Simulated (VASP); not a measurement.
Crystal: VOs.

```xyz
2
Lattice="2.7634 0.0000 0.0000 -1.3817 2.3932 0.0000 0.0000 0.0000 4.2580" Properties=species:S:1:pos:R:3 pbc="T T T"
Os    0.0000    0.0000    2.1290
V     1.3817    0.7977    0.0000
```

The cell comes from a database or a generator and needn't be the stable form of this composition.

Base run:

```yaml
Program: VASP 6.6.1
Functional: PBEsol
Potentials_or_basis: VASP PAW PBE potentials, release 64 (Os, V_sv)
Cutoff: 520 eV
k_mesh: 8 × 8 × 5
Occupations: fermi-dirac, width 0.05 eV
Spin: no spin polarisation
```

Its results: band gap on the k mesh none (metal or under the smearing width); pressure -10.0 GPa.

Q: The run is repeated on the same cell with these changes: spin from no spin polarisation to non-collinear spin, random start. What comes out?

A: Band gap on the k mesh none (metal or under the smearing width); pressure -9.5 GPa; net moment 0.59 μB per cell.

Caveats: the PAW data sets were made with another functional, which shifts forces and pressure a little.

Timing: of two timed runs behind this (PBEsol single point; inputs of 2 atoms), the shorter needed 7.3 s of wall time and the longer 6.1 min, on one MPI rank of Intel Xeon 6975P-C (Granite Rapids). Launch command of the longer: `mpirun -np 1 vasp_ncl > vasp.out`. The hosts were shared with other jobs.
